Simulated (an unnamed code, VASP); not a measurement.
# SnS2 (Berndtite-2T): VASP beside the unnamed code

Aim: how closely do two programs agree when they are given the same cell, functional and k mesh? The cell is taken from a series of runs on this material, whose earlier steps may have relaxed, scaled, displaced or heated it; both programs get it as it stands.

Method: plane waves, with VASP 6.6.1 beside it; PBE, in the unnamed code.

**1. Starting point**

Symmetry: P-3m1, No. 164, trigonal system. Conventional cell: a = 3.703 Å, b = 3.703 Å, c = 6.945 Å, α = 90.00°, β = 90.00°, γ = 120.00°. Nearest to Sn lie 6 S at 2.60 Å. Nearest to S lie 3 Sn at 2.60 Å. Farther neighbours and most contacts between anions are not listed.

**2. The unnamed code: relaxation of cell and atoms, PBE**

The unnamed code runs on its default PAW (the set named soft_2) files.

The relaxed volume is the usual yardstick between codes: in a stiff, nearly cubic crystal its relative difference is about their pressure difference at one cell divided by the bulk modulus.

The input, input.yaml:

```yaml
crystal:
  lattice:
    - [3.7026590711, 0.0, 0.0]
    - [-1.8513295356, 3.2065968172, 0.0]
    - [0.0, 0.0, 6.9451351383]
  atoms:
    - { symbol: Sn, position: [0.0, 0.0, 0.0] }
    - { symbol: S, position: [0.3333333333, 0.6666666667, 0.2128211008] }
    - { symbol: S, position: [0.6666666667, 0.3333333333, 0.7871788992] }
kpoints:
  mp_grid: { grid: [9, 9, 4] }
hamiltonian:
  xc: pbe
scf:
  occupations: { method: gaussian, width: 0.02 }
output:
  forces: true
  stress: true
  eigenvalues: true
  write_density: true
  write_potential: true
  elf: true
  volumetric_format: npy
relax:
  adjacent_minimum: "off"
  f_tol: 0.005
  max_steps: 80
  cell: { stress_tol: 0.05 }
```

On the command line:

```bash
$ dft run input.yaml --threads 8 --pin off --max-ram 14336MiB --backend cpu --events-out ev --progress --plain --runs-dir out
```

Numbers of over 12 decimals in the logs are rounded to 6 here.

Log:

```text
Engine: dft, x86_64-unknown-linux-gnu
Pseudopotentials: kind: paw
Pseudopotential: Sn, paw, valence charge 14, recommended cutoff 420 eV (normal), Sn.paw
Pseudopotential: S, paw, valence charge 6, recommended cutoff 420 eV (normal), S.paw
Functional definition: PBE
  parameter kappa = 0.804
  parameter beta = 0.066725
  exchange = pbe_x(kappa = kappa, mu = beta*pi^2/3)
  correlation = pbe_c(beta = beta)
Crystal: 3 atoms, lattice volume = 82.459 Å³
Basis set: ecut = 420 eV, 1607 PW (Γ), exchange–correlation on 50×50×96 points (8 copies of the dense FFT grid, shifted against one another)
Bands: 17, of which v1, the nominal top of the filled ones, is band 13 counted from 1 (12 counted from 0)
Symmetry: 12 space group operations
Space group: P-3m1 (ITA 164), of the structure as read, at distance tolerance 4.4e-5 Å
k-points: 43 of 324
Non-local potential: Sn, projectors of the file, l = 0: 2, l = 1: 2, l = 2: 2, l = 3: 2
Non-local potential: S, projectors of the file, l = 0: 2, l = 1: 2, l = 2: 2
PAW form: soft (Blöchl's): semilocal exchange-correlation on the pseudo side does not see the compensation charge
PAW one-centre angular grid: Sn, 590 points (default); XC on 64 Gauss nodes
PAW one-centre angular grid: S, 110 points (default); XC on 64 Gauss nodes
Initial density: superposition of atomic densities (neutral atoms: chi_scale 0, normalization atom), corrected by the library's trained network
Initial wavefunctions: pseudopotential atomic-orbital guess
Functional: x = pbe(κ = 0.804, μ = 0.219515), c = pbe(β = 0.066725)
SCF iter   1: F=—  HF=-7829.485581 eV  |F-HF|=—  |Δ(HF+E_count)|=         —  Δρ=1.38e-3  dr2=2.16e-3  ethr=1.77e-3  ⟨swp⟩=6.5  Hψ=4418  notcnv=0
preconditioner: auto → Resta (q_TF=auto, 2.251 Å⁻¹)  ε∞=2.7  [insulator: Δε(μ)=1.601 eV  Ē_g=15.882 eV  σ=0.020 eV  W_gap=1.00  n_scr=22 (ndim 8)  ℏωp=20.9 eV  f_vac=0.178  D(μ)=0.00/eV (n_scr^D=0)  ε∞_Penn≈2.7]
SCF iter   2: F=—  HF=-7829.484829 eV  |F-HF|=—  |Δ(HF+E_count)|=   7.52e-4  Δρ=7.34e-4  dr2=4.02e-4  ethr=8.29e-6  ⟨swp⟩=2.1  Hψ=1743  notcnv=0
SCF iter   3: F=—  HF=-7829.484964 eV  |F-HF|=—  |Δ(HF+E_count)|=   1.35e-4  Δρ=2.62e-4  dr2=6.28e-5  ethr=1.55e-6  ⟨swp⟩=2.0  Hψ=1385  notcnv=0
SCF iter   4: F=—  HF=-7829.485022 eV  |F-HF|=—  |Δ(HF+E_count)|=   5.73e-5  Δρ=8.82e-5  dr2=8.58e-6  ethr=2.42e-7  ⟨swp⟩=2.0  Hψ=926  notcnv=0
SCF iter   5: F=—  HF=-7829.485031 eV  |F-HF|=—  |Δ(HF+E_count)|=   9.83e-6  Δρ=1.89e-5  dr2=3.24e-7  ethr=3.30e-8  ⟨swp⟩=2.0  Hψ=1290  notcnv=0
SCF iter   6: F=-7829.485032 eV  HF=-7829.485032 eV  |F-HF|=4.17e-10  |Δ(HF+E_count)|=   5.99e-7  Δρ=3.09e-6  dr2=1.37e-8  ethr=3.85e-10  ⟨swp⟩=10.3  Hψ=5811  notcnv=0
SCF 1 converged in 6 iterations: F = -7829.485032 eV  dr2 = 1.37e-8
  greatest PAW one-centre occupation: 0.993 electrons in one spin orbital (limit 2), on the Sn atom at site 0 (counted from 0), in its partial waves of l = 2
relax step   1: F+E_penalty+E_count = -7829.48503204 eV  Δ(F+E_penalty+E_count) = +0.000e0 eV  max|allowed force component| = 4.017e-4 eV/Å  Δτ_max = 0.0000 Å  P = +0.001 GPa  Ω = 82.459 Å³  (6 SCF iters, dr2 threshold 1.00e-7 eV, accepted)
Initial density: handed on by an earlier stage of this run
Initial wavefunctions: pseudopotential atomic-orbital guess (no wavefunctions were taken with the density)
iter 1 solved again at ethr=3.34e-7 eV; its pass at ethr=3.10e-3 eV (dr2=8.69e-5 eV) is discarded
SCF iter   1: F=—  HF=-7829.485009 eV  |F-HF|=—  |Δ(HF+E_count)|=         —  Δρ=2.99e-6  dr2=1.28e-8  ethr=3.34e-7  ⟨swp⟩=3.2  Hψ=6371  notcnv=0
eigensolver tolerance schedule: the retry pair's looser diagonalisation over-reported the residual by 6789.51 of it (diagonalisation noise at 2.73 of the residual, at the tolerance the schedule requests for it); recorded, not acted on — ethr = c·dr2/N_el stays at c = 1.0e-1
preconditioner: auto → Resta (q_TF=auto, 2.251 Å⁻¹)  ε∞=2.7  [insulator: Δε(μ)=1.605 eV  Ē_g=15.900 eV  σ=0.020 eV  W_gap=1.00  n_scr=22 (ndim 8)  ℏωp=20.9 eV  f_vac=0.173  D(μ)=0.00/eV (n_scr^D=0)  ε∞_Penn≈2.7]
SCF iter   2: F=—  HF=-7829.485032 eV  |F-HF|=—  |Δ(HF+E_count)|=   2.30e-5  Δρ=1.91e-6  dr2=3.01e-9  ethr=4.92e-11  ⟨swp⟩=3.0  Hψ=1734  notcnv=0
SCF iter   3: F=—  HF=-7829.485032 eV  |F-HF|=—  |Δ(HF+E_count)|=   3.19e-9  Δρ=7.08e-7  dr2=7.61e-10  ethr=1.16e-11  ⟨swp⟩=2.0  Hψ=1237  notcnv=0
SCF iter   4: F=—  HF=-7829.485032 eV  |F-HF|=—  |Δ(HF+E_count)|=   1.94e-9  Δρ=3.42e-7  dr2=1.83e-10  ethr=2.93e-12  ⟨swp⟩=2.0  Hψ=956  notcnv=0
SCF iter   5: F=-7829.485032 eV  HF=-7829.485032 eV  |F-HF|=1.73e-11  |Δ(HF+E_count)|=  6.48e-10  Δρ=1.89e-7  dr2=2.04e-11  ethr=1.00e-12  ⟨swp⟩=4.9  Hψ=3990  notcnv=0
SCF 2 converged in 5 iterations: F = -7829.485032 eV  dr2 = 2.04e-11
relax step   2: F+E_penalty+E_count = -7829.48503205 eV  Δ(F+E_penalty+E_count) = -9.347e-9 eV  max|allowed force component| = 4.104e-4 eV/Å  Δτ_max = 0.0000 Å  P = +0.001 GPa  Ω = 82.459 Å³  stress off target by 9.62e-3 GPa  SCF on the basis re-selected at this cell (its energy is not comparable with the rows above)  (5 SCF iters)
basis re-selected at this cell: Δ(F+E_penalty+E_count) = -9.347e-9 eV, ΔP = -0.000 GPa vs the last step (what re-selecting the basis moved, of the pressure what is left beyond the Pulay correction that the steps carried, after the strain that the cell walked since its last selection, with what the two solves' SCF thresholds leave and, on support functions, any second-order correction that the steps lacked; it is no m [...]
SCF converged after 5 iterations
Free energy (F): -7829.485032 eV
Harris-Foulkes:  -7829.485032 eV  (|F-HF|=1.73e-11)
Internal energy: -7829.485032 eV  (E = F + TS)
E sigma→0 (E₀):  -7829.485032 eV
Fermi energy:    4.802214 eV
--- Per-component energies (eV) ---
  E_band       = -177.264371
  E_kinetic    = 399.080882
  E_local      = -2180.272475  (includes V_loc(G=0)·N_el)
  E_nonlocal   = 26.842355
  E_hartree    = 1109.851169
  E_xc         = -574.041024
  E_vxc        = -267.816389  (∫ρ·V_xc dr)
  E_paw        = -5343.120844  (= ΣΔE_a)
  E_vpaw       = -374.801300  (= ΣTr[D̂ρ^β])
  E_aug_tail   = 0.000003  (compensation charges beyond the density's cutoff)
  E_ewald      = -1267.825099
  E_smearing   = -0.000000  (= −TS)
  E_closure    = -0.000000  (closes the sum)
  Σ components = -7829.485032   (vs F -7829.485032, Δ=0.00e0)
--- Forces (eV/Å), atoms counted from 1 ---
  atom   1  Sn    -0.00000000    -0.00000000     0.00000000
  atom   2  S      0.00000000     0.00000000    -0.00041039
  atom   3  S     -0.00000000    -0.00000000     0.00041039
  max |Σ_I F_I| component: 7.40e-17 eV/Å
--- Stress (GPa, compression-positive) ---
       -0.003387       0.000000      -0.000000
        0.000000      -0.003387       0.000000
       -0.000000       0.000000       0.009620
  P = ⅓ Tr σ = 0.0009 GPa (0.009 kbar)
--- Band table (eV; the first three rows and the last of 43) ---
  k-point 0: bands = [... 9 lower, 3.5325, 3.5979, 3.8886, 3.8886, 6.0592, 7.7932, 9.4170, 9.4170]
  k-point 1: bands = [... 9 lower, 3.5278, 3.5278, 3.8961, 3.8961, 6.3596, 7.7935, 9.3978, 9.3978]
  k-point 2: bands = [... 9 lower, 3.5231, 3.5231, 3.9033, 3.9033, 6.6151, 7.7916, 9.3787, 9.3787]
  k-point 42: bands = [... 9 lower, 0.5362, 0.9690, 3.5423, 3.5423, 6.7726, 9.8655, 9.8655, 11.3595]
--- Relaxed structure (1 steps of the walk, 1 accepted, 1 SCFs on fresh bases) ---
  F+E_penalty+E_count = -7829.48503205 eV   max|allowed force component| = 4.104e-4 eV/Å   (the final SCF, on the basis selected at the relaxed cell)
  cell:  # Å, volume = 82.4591 Å³
    - [3.702659, 2.886748920100805e-11, 0.0]
    - [-1.851330, 3.206597, 0.0]
    - [0.0, 0.0, 6.9451351383]
  atoms:
    - { symbol: Sn, position: [0.0, 0.0, 0.0] }
    - { symbol: S, position: [0.333333, 0.666667, 0.2128211008] }
    - { symbol: S, position: [0.666667, 0.333333, 0.7871788992] }
```

Wall time 0.85 s (8 threads of Intel Xeon 6975P-C (Granite Rapids), shared host); peak memory 0.52 GiB.

The column dr2 measures how far the density is from self-consistency, as an energy; F and HF (Harris–Foulkes) agree once it is small.

**3. VASP: relaxation of cell and atoms, PBE**

The same cell, functional, mesh and smearing now go to VASP, with its own data sets.

Lines of VASP's logs that name or quote its potential files are left out.

The input, INCAR:

```
SYSTEM = SnS2
PREC = Accurate
ENCUT = 500
EDIFF = 1E-07
NELM = 120
ISMEAR = 0
SIGMA = 0.02
LREAL = .FALSE.
ALGO = Normal
GGA = PE
NBANDS = 19
LORBIT = 11
LWAVE = .FALSE.
LCHARG = .FALSE.
ISIF = 3
IBRION = 2
NSW = 80
EDIFFG = -0.005
LASPH = .TRUE.
GGA_COMPAT = .FALSE.
NELMIN = 4
EFERMI = MIDGAP
KPAR = 2
```

The input, POSCAR:

```
SnS2
1.0
    3.7026590000      0.0000000000      0.0000000000
   -1.8513300000      3.2065970000      0.0000000000
    0.0000000000      0.0000000000      6.9451350000
Sn S
1 2
Direct
    0.0000000000      0.0000000000      0.0000000000
    0.3333333333      0.6666666667      0.2128210611
    0.6666666667      0.3333333333      0.7871789389
```

The input, KPOINTS:

```
Automatic mesh
0
Gamma
9 9 4
0 0 0
```

Potentials, in the order of the species: Sn_d and S (PBE family, release 64).

On the command line:

```bash
$ mpirun -np 2 vasp_std
```

Log:

```text
[banner, memory and clock lines left out]
running    2 mpi-ranks, on    1 nodes
 distrk:  each k-point on    1 cores,    2 groups
 distr:  one band on    1 cores,    1 groups

 POSCAR found type information on POSCAR SnS
 POSCAR found :  2 types and       3 ions
 LDA part: xc-table for (Slater+PW92), standard interpolation
 POSCAR, INCAR and KPOINTS ok, starting setup
 FFT: planning ... GRIDC
 FFT: planning ... GRID_SOFT
 FFT: planning ... GRID
 WAVECAR not read
 entering main loop
       N       E                     dE             d eps       ncg     rms          rms(c)
DAV:   1     0.211045047855E+03    0.21105E+03   -0.12064E+04  1666   0.150E+03
DAV:   2     0.124178628045E+02   -0.19863E+03   -0.19211E+03  1767   0.379E+02
DAV:   3    -0.127512841745E+02   -0.25169E+02   -0.24874E+02  2046   0.123E+02
DAV:   4    -0.137156471428E+02   -0.96436E+00   -0.96257E+00  2091   0.255E+01
DAV:   5    -0.137414645873E+02   -0.25817E-01   -0.25815E-01  2344   0.418E+00    0.812E+00
DAV:   6    -0.132454030493E+02    0.49606E+00   -0.10816E+00  2505   0.111E+01    0.592E+00
DAV:   7    -0.132235645644E+02    0.21838E-01   -0.29444E-01  2018   0.345E+00    0.193E+00
DAV:   8    -0.132226262471E+02    0.93832E-03   -0.29071E-02  2243   0.168E+00    0.604E-01
DAV:   9    -0.132230650866E+02   -0.43884E-03   -0.28190E-03  1912   0.422E-01    0.156E-01
DAV:  10    -0.132230660875E+02   -0.10009E-05   -0.36402E-04  2264   0.134E-01    0.772E-02
DAV:  11    -0.132231225021E+02   -0.56415E-04   -0.85538E-05  1796   0.575E-02    0.249E-02
DAV:  12    -0.132231217465E+02    0.75555E-06   -0.40767E-06  2295   0.150E-02    0.170E-02
DAV:  13    -0.132231238785E+02   -0.21320E-05   -0.42811E-06  1777   0.142E-02    0.582E-03
DAV:  14    -0.132231238608E+02    0.17737E-07   -0.21491E-07  2014   0.290E-03
   1 F= -.13223124E+02 E0= -.13223124E+02  d E =-.132231E+02
[...]
2 F= -.13223148E+02 E0= -.13223148E+02  d E =-.237052E-04
[...]
3 F= -.13223167E+02 E0= -.13223167E+02  d E =-.432601E-04
[...]
4 F= -.13223167E+02 E0= -.13223167E+02  d E =-.433555E-04
[...]
5 F= -.13223173E+02 E0= -.13223173E+02  d E =-.574944E-05
 trial-energy change:   -0.000006  1 .order   -0.000006   -0.000008   -0.000004
 step:   1.9886(harm=  1.9886)  dis= 0.00079  next Energy=   -13.223176 (dE=-0.829E-05)
 bond charge predicted
       N       E                     dE             d eps       ncg     rms          rms(c)
DAV:   1    -0.132231849872E+02   -0.12078E-04   -0.59133E-04  1995   0.235E-01    0.192E-02
DAV:   2    -0.132231770963E+02    0.78909E-05   -0.37040E-05  2189   0.633E-02    0.966E-03
DAV:   3    -0.132231747480E+02    0.23483E-05   -0.55578E-06  2176   0.318E-02    0.380E-03
DAV:   4    -0.132231748941E+02   -0.14609E-06   -0.49224E-07  1684   0.722E-03    0.207E-03
DAV:   5    -0.132231751182E+02   -0.22407E-06   -0.81205E-08  1138   0.341E-03    0.604E-04
DAV:   6    -0.132231751858E+02   -0.67595E-07   -0.28616E-08   889   0.169E-03
   6 F= -.13223175E+02 E0= -.13223175E+02  d E =-.796954E-05
 curvature:  -1.06 expect dE=-0.388E-05 dE for cont linesearch -0.668E-09
 trial: gam= 0.44988 g(F)=  0.420E-06 g(S)=  0.325E-05 ort =-0.748E-07 (trialstep = 0.113E+01)
 search vector abs. value=  0.540E-05
 reached required accuracy - stopping structural energy minimisation
```

Hardware: 2 MPI ranks of AMD EPYC 9R14 (Zen 4), shared host.

OUTCAR, selected parts (step 3):

```text
ion  position               nearest neighbor table
   1  0.000  0.000  0.000-   3 2.60   2 2.60   3 2.60   2 2.60   2 2.60   3 2.60
   2  0.333  0.667  0.213-   1 2.60   1 2.60   1 2.60
   3  0.667  0.333  0.787-   1 2.60   1 2.60   1 2.60

  LATTYP: Found a hexagonal cell.
 ALAT       =     3.7026590000
 C/A-ratio  =     1.8757155331

 Subroutine GETGRP returns: Found 12 space group operations
 (whereof 12 operations were pure point group operations)

The static configuration has the point symmetry D_3d.

 Found     43 irreducible k-points:

   k-points           NKPTS =     43   k-points in BZ     NKDIM =     43   number of bands    NBANDS=     19

   dimension x,y,z NGX =    28 NGY =   28 NGZ =   54
   dimension x,y,z NGXF=    56 NGYF=   56 NGZF=  108

   ENCUT  =  500.0 eV  36.75 Ry    6.06 a.u.   6.75  6.75 12.66*2*pi/ulx,y,z

   NELECT =      26.0000    total number of electrons

 k-points in reciprocal lattice and weights: Automatic mesh
   0.00000000  0.00000000  0.00000000       0.003
   0.11111111 -0.00000000  0.00000000       0.019
   0.22222222 -0.00000000  0.00000000       0.019
   0.33333333 -0.00000000  0.00000000       0.019
   0.44444444 -0.00000000  0.00000000       0.019
   0.11111111  0.11111111  0.00000000       0.019
   0.22222222  0.11111111  0.00000000       0.037
   0.33333333  0.11111111  0.00000000       0.037
   0.44444444  0.11111111  0.00000000       0.019
[...]
0.33333333  0.22222222  0.50000000       0.037
   0.33333333  0.33333333  0.50000000       0.006

 average (electrostatic) potential at core
       1-103.8071       2 -87.7183       3 -87.7183

 E-fermi :   3.3205

 k-point     1 :       0.0000    0.0000    0.0000
  band No.  band energies     occupation
    ...
      9       2.0522      2.00000
     10       2.0522      2.00000
     11       2.0973      2.00000
     12       2.4086      2.00000
     13       2.4086      2.00000
     14       4.6009      0.00000
     15       6.3240      0.00000
     16       7.9521      0.00000
     17       7.9521      0.00000
     18      10.2198      0.00000
    ...

 k-point     2 :       0.1111   -0.0000    0.0000
  band No.  band energies     occupation
    ...
      9       1.1275      2.00000
     10       1.6903      2.00000
     11       1.9177      2.00000
     12       2.1279      2.00000
     13       2.5138      2.00000
     14       5.1420      0.00000
     15       6.8998      0.00000
     16       7.7359      0.00000
     17       8.2296      0.00000
     18      10.6788      0.00000
    ...

 k-point     3 :       0.2222   -0.0000    0.0000
  band No.  band energies     occupation
    ...
      9      -0.1749      2.00000
     10       1.0011      2.00000
     11       1.1198      2.00000
     12       2.1812      2.00000
     13       2.4979      2.00000
     14       5.2237      0.00000
     15       7.2097      0.00000
     16       8.6146      0.00000
     17       8.7619      0.00000
     18      10.1229      0.00000
    ...

  Total        0.0036818      0.0036818     -0.0132342     -0.0000000      0.0000000      0.0000000
  in kB        0.0716720      0.0716721     -0.2576258     -0.0000000      0.0000000      0.0000000
  external PRESSURE =      -0.0380939 kB  Pullay stress =       0.0000000 kB

  energy-cutoff  :      500.00
  volume of cell :       82.30
      direct lattice vectors                 reciprocal lattice vectors
     3.699639004  0.000000000 -0.000000000     0.270296642  0.156055869 -0.000000000
    -1.849820001  3.203981606  0.000000000    -0.000000000  0.312111654  0.000000000
     0.000000000 -0.000000000  6.943344099     0.000000000  0.000000000  0.144022820

 POSITION                                       TOTAL-FORCE (eV/Angst)
 -----------------------------------------------------------------------------------
     -0.00000      0.00000      0.00000        -0.000000     -0.000000      0.000000
     -0.00000      2.13599      1.47831         0.000000     -0.000000      0.002086
      1.84982      1.06799      5.46503        -0.000000      0.000000     -0.002086
 -----------------------------------------------------------------------------------
    total drift:                                0.000000      0.000000     -0.000000

  FREE ENERGIE OF THE ION-ELECTRON SYSTEM (eV)
  ---------------------------------------------------
  free  energy   TOTEN  =       -13.2231751858 eV

  energy  without entropy=      -13.2231751858  energy(sigma->0) =      -13.22317519

 reached required accuracy - stopping structural energy minimisation

 total charge
# of ion       s       p       d       tot
------------------------------------------
    1        1.020   1.009  10.130  12.159
    2        1.364   2.328   0.000   3.692
    3        1.364   2.328   0.000   3.692
--------------------------------------------------
tot          3.748   5.664  10.130  19.542

[... 3 further parts left out ...]
```

**4. Comparison**

Known differences besides the potentials themselves: the cutoff is 420 eV in the unnamed code and 500 eV in VASP; the unnamed code adds a Pulay correction to the stress that steers its cell, VASP none. Total energies have different zeros and are not compared.

The two programs side by side:

| quantity | unnamed code | VASP | difference |
| --- | --- | --- | --- |
| volume (Å³) | 82.46 | 82.30 | +0.19 % |
| edge a after relaxation, in the typed setting (Å) | 3.703 | 3.700 | +0.08 % |
| edge c after relaxation, in the typed setting (Å) | 6.945 | 6.943 | +0.03 % |

**5. What came out**

```json
{"difference in volume (relaxation of cell and atoms, PBE)": "0.19 %"}
```

The difference in volume is 0.19 % (relaxation of cell and atoms, PBE), within the 1.2 % picked in this series as the mark of a large difference, as far as the stopping tolerances let one tell. Such differences can come from data sets, numerical settings and the points named under the comparisons, not from the functional's error against experiment.

[Lines on the potential files, build, host, timing and source positions are cut from VASP's logs without a mark.]

[Logs are printed without paths, hosts, clocks, repeated set-up lines and the standing remarks that a program may print on its own settings, such as how far it seeks lower states.]

[Hosts, paths, dates, database ids (printed as entryN), source tags and the programs' standing remarks are cut or masked in the printed files.]

[VASP runs that did not converge can be left out without a line of their own.]
